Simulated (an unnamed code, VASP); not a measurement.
# Ba (bcc) in two plane-wave programs, part 2 of 2

Aim: how closely do two programs agree when they are given the same cell, functional and k mesh? The cell is taken from a series of runs on this material, whose earlier steps may have relaxed, scaled, displaced or heated it; both programs get it as it stands.

VASP 6.6.1 and the unnamed code.

So far. Step 2 (unnamed code: single point, HSE06): The run ends at a pressure of 0.60 GPa.

### Step 3. VASP: single point, HSE06

Level of this step: HSE06; plane waves and PAW (Ba_sv) (VASP).

The same cell, functional, mesh and smearing now go to VASP, with its own data sets.

Lines of VASP's logs that name or quote its potential files are left out.

The run reads the wave functions of an earlier VASP run, which isn't shown here.

The input, INCAR:

```
SYSTEM = Ba
PREC = Accurate
ENCUT = 400
EDIFF = 1E-06
NELM = 100
ISMEAR = -1
SIGMA = 0.05
LREAL = .FALSE.
ALGO = Normal
LHFCALC = .TRUE.
AEXX = 0.25
GGA = PE
HFSCREEN = 0.208
LASPH = .TRUE.
NBANDS = 11
PRECFOCK = Fast
LORBIT = 11
LWAVE = .FALSE.
LCHARG = .FALSE.
KPAR = 8
ISIF = 2
```

The input, POSCAR:

```
Ba
1.0
   -2.5102058144      2.5102058144      2.5102058144
    2.5102058144     -2.5102058144      2.5102058144
    2.5102058144      2.5102058144     -2.5102058144
Ba
1
Direct
    0.0000000000      0.0000000000      0.0000000000
```

The input, KPOINTS:

```
Automatic mesh
0
Gamma
6 6 6
0 0 0
```

Potentials, in the order of the species: Ba_sv (PBE family, release 64).

Run with:

```console
$ mpirun -np 8 vasp_std
```

Numbers of over 12 decimals in the logs are rounded to 6 here.

The log of the run:

```text
[banner, memory and clock lines left out]
running    8 mpi-ranks, on    1 nodes
 distrk:  each k-point on    1 cores,    8 groups
 distr:  one band on    1 cores,    1 groups

 POSCAR found type information on POSCAR Ba
 POSCAR found :  1 types and       1 ions
|                                                                             |
|           W    W    AA    RRRRR   N    N  II  N    N   GGGG   !!!           |
|           W    W   A  A   R    R  NN   N  II  NN   N  G    G  !!!           |
|           W    W  A    A  R    R  N N  N  II  N N  N  G       !!!           |
|           W WW W  AAAAAA  RRRRR   N  N N  II  N  N N  G  GGG   !            |
|           WW  WW  A    A  R   R   N   NN  II  N   NN  G    G                |
|           W    W  A    A  R    R  N    N  II  N    N   GGGG   !!!           |
|                                                                             |
|     For optimal performance we recommend to set                             |
|       NCORE = 2 up to number-of-cores-per-socket                            |
|     NCORE specifies how many cores store one orbital (NPAR=cpu/NCORE).      |
|     This setting can greatly improve the performance of VASP for DFT.       |
|     The default, NCORE=1 might be grossly inefficient on modern             |
|     multi-core architectures or massively parallel machines. Do your        |
|     Unfortunately you need to use the default for GW and RPA                |
|     calculations (for HF NCORE is supported but not extensively tested      |
|     yet).                                                                   |
|                                                                             |

 LDA part: xc-table for (Slater+PW92), standard interpolation
 found WAVECAR, reading the header
 POSCAR, INCAR and KPOINTS ok, starting setup
 FFT: planning ... GRIDC
 FFT: planning ... GRID_SOFT
 FFT: planning ... GRID
 reading WAVECAR
 the WAVECAR file was read successfully
 initial charge from wavefunction
 entering main loop
       N       E                     dE             d eps       ncg     rms          rms(c)
DAV:   1    -0.180554750708E+01   -0.18055E+01   -0.12502E-01   376   0.199E+00    0.116E-01
DAV:   2    -0.180698070997E+01   -0.14332E-02   -0.40067E-03   418   0.350E-01    0.109E-01
DAV:   3    -0.180679862027E+01    0.18209E-03   -0.23907E-04   394   0.101E-01    0.665E-02
DAV:   4    -0.180673439956E+01    0.64221E-04   -0.80965E-05   391   0.532E-02    0.387E-02
DAV:   5    -0.180671637826E+01    0.18021E-04   -0.27549E-05   404   0.300E-02    0.231E-02
DAV:   6    -0.180671129362E+01    0.50846E-05   -0.77654E-06   411   0.160E-02    0.142E-02
DAV:   7    -0.180670993001E+01    0.13636E-05   -0.21856E-06   388   0.896E-03    0.882E-03
DAV:   8    -0.180670964494E+01    0.28506E-06   -0.67608E-07   206   0.547E-03
   1 F= -.18067096E+01 E0= -.18024272E+01  d E =-.856491E-02
```

Parts of OUTCAR (step 3):

```text
ion  position               nearest neighbor table
   1  0.000  0.000  0.000-

  LATTYP: Found a body centered cubic cell.
 ALAT       =     5.0204116288

 Subroutine GETGRP returns: Found 48 space group operations
 (whereof 48 operations were pure point group operations)

The static configuration has the point symmetry O_h .

 Found     16 irreducible k-points:

   k-points           NKPTS =     16   k-points in BZ     NKDIM =    216   number of bands    NBANDS=     11

   dimension x,y,z NGX =    28 NGY =   28 NGZ =   28
   dimension x,y,z NGXF=    56 NGYF=   56 NGZF=   56

   ENCUT  =  400.0 eV  29.40 Ry    5.42 a.u.   7.09  7.09  7.09*2*pi/ulx,y,z

   NELECT =      10.0000    total number of electrons

 k-points in reciprocal lattice and weights: Automatic mesh
   0.00000000  0.00000000  0.00000000       0.005
   0.16666667  0.00000000  0.00000000       0.056
   0.33333333  0.00000000  0.00000000       0.056
   0.50000000  0.00000000  0.00000000       0.028
   0.16666667  0.16666667  0.00000000       0.111
   0.33333333  0.16666667 -0.00000000       0.222
   0.33333333  0.33333333  0.00000000       0.037
   0.16666667  0.16666667  0.16666667       0.037
   0.33333333  0.16666667  0.16666667       0.056
[...]
0.50000000  0.50000000  0.33333333       0.056
   0.50000000  0.50000000  0.50000000       0.005

  exchange ACFDT corr.  =         0.00000000  see jH, gK, PRB 81, 115126

 average (electrostatic) potential at core
       1 -35.9451

 E-fermi :   1.7912

 k-point     1 :       0.0000    0.0000    0.0000
  band No.  band energies     occupation
      1     -29.6248      2.00000
      2     -13.4935      2.00000
      3     -13.4935      2.00000
      4     -13.4935      2.00000
      5      -1.6116      2.00000
      6       3.9770      0.00000
      7       3.9770      0.00000
      8       3.9770      0.00000
      9       5.3993      0.00000
     10       5.3993      0.00000
    ...

 k-point     2 :       0.1667    0.0000    0.0000
  band No.  band energies     occupation
      1     -29.6128      2.00000
      2     -13.6276      2.00000
      3     -13.5325      2.00000
      4     -13.4947      2.00000
      5      -1.0385      2.00000
      6       3.5744      0.00000
      7       3.5922      0.00000
      8       4.5196      0.00000
      9       5.0431      0.00000
     10       5.3780      0.00000
    ...

 k-point     3 :       0.3333    0.0000    0.0000
  band No.  band energies     occupation
      1     -29.5887      2.00000
      2     -13.8761      2.00000
      3     -13.6093      2.00000
      4     -13.4974      2.00000
      5       0.2054      2.00000
      6       2.8204      0.00000
      7       2.9774      0.00000
      8       5.3454      0.00000
      9       5.6058      0.00000
     10       6.0344      0.00000
    ...

  Total        0.2438840      0.2438840      0.2438840     -0.0000000     -0.0000000     -0.0000000
  in kB        6.1759809      6.1759809      6.1759809     -0.0000000     -0.0000000     -0.0000000
  external PRESSURE =       6.1759809 kB  Pullay stress =       0.0000000 kB

  energy-cutoff  :      400.00
  volume of cell :       63.27
      direct lattice vectors                 reciprocal lattice vectors
    -2.510205814  2.510205814  2.510205814     0.000000000  0.199186854  0.199186854
     2.510205814 -2.510205814  2.510205814     0.199186854  0.000000000  0.199186854
     2.510205814  2.510205814 -2.510205814     0.199186854  0.199186854  0.000000000

 POSITION                                       TOTAL-FORCE (eV/Angst)
 -----------------------------------------------------------------------------------
      0.00000      0.00000      0.00000         0.000000     -0.000000      0.000000
 -----------------------------------------------------------------------------------
    total drift:                               -0.000000     -0.000000     -0.000000

  FREE ENERGIE OF THE ION-ELECTRON SYSTEM (eV)
  ---------------------------------------------------
  free  energy   TOTEN  =        -1.8067096449 eV

  energy  without entropy=       -1.7981447382  energy(sigma->0) =       -1.80242719

 total charge
# of ion       s       p       d       tot
------------------------------------------
    1        2.066   5.562   0.240   7.868

[... 3 further parts left out ...]
```

The k-mesh is coarse for exact exchange; levels may shift by about 0.1 eV on a finer one. The k-mesh is coarse for a metal. Harder data sets than Ba_sv exist (the GW ones), and pressures, volumes and forces can shift noticeably with them.

### Step 4. Side by side

Known differences besides the potentials themselves: exact exchange at q = 0 is treated differently, which shows on coarse meshes; VASP keeps PBE cores, the unnamed code makes them for the functional; the cutoff is 420 eV in the unnamed code and 400 eV in VASP; VASP takes a coarser grid for exact exchange (PRECFOCK = Fast). Total energies have different zeros and are not compared.

The two programs side by side:

| quantity | unnamed code | VASP | difference |
| --- | --- | --- | --- |
| pressure (GPa) | 0.60 | 0.62 | -0.02 |

### Step 5. What came out

| Quantity | Value |
| --- | --- |
| difference in pressure (single point, HSE06) | -0.017 GPa |

The difference in pressure is -0.017 GPa (single point, HSE06), within the 1 GPa picked in this series as the mark of a large difference. How closely two codes agree says nothing of how well the functional describes the real material.

[Lines on the potential files, build, host, timing and source positions are cut from VASP's logs without a mark.]

[Logs are printed without paths, hosts, clocks, repeated set-up lines and the standing remarks that a program may print on its own settings, such as how far it seeks lower states.]

[Hosts, paths, dates, database ids (printed as entryN), source tags and the programs' standing remarks are cut or masked in the printed files.]

[VASP runs that did not converge can be left out without a line of their own.]
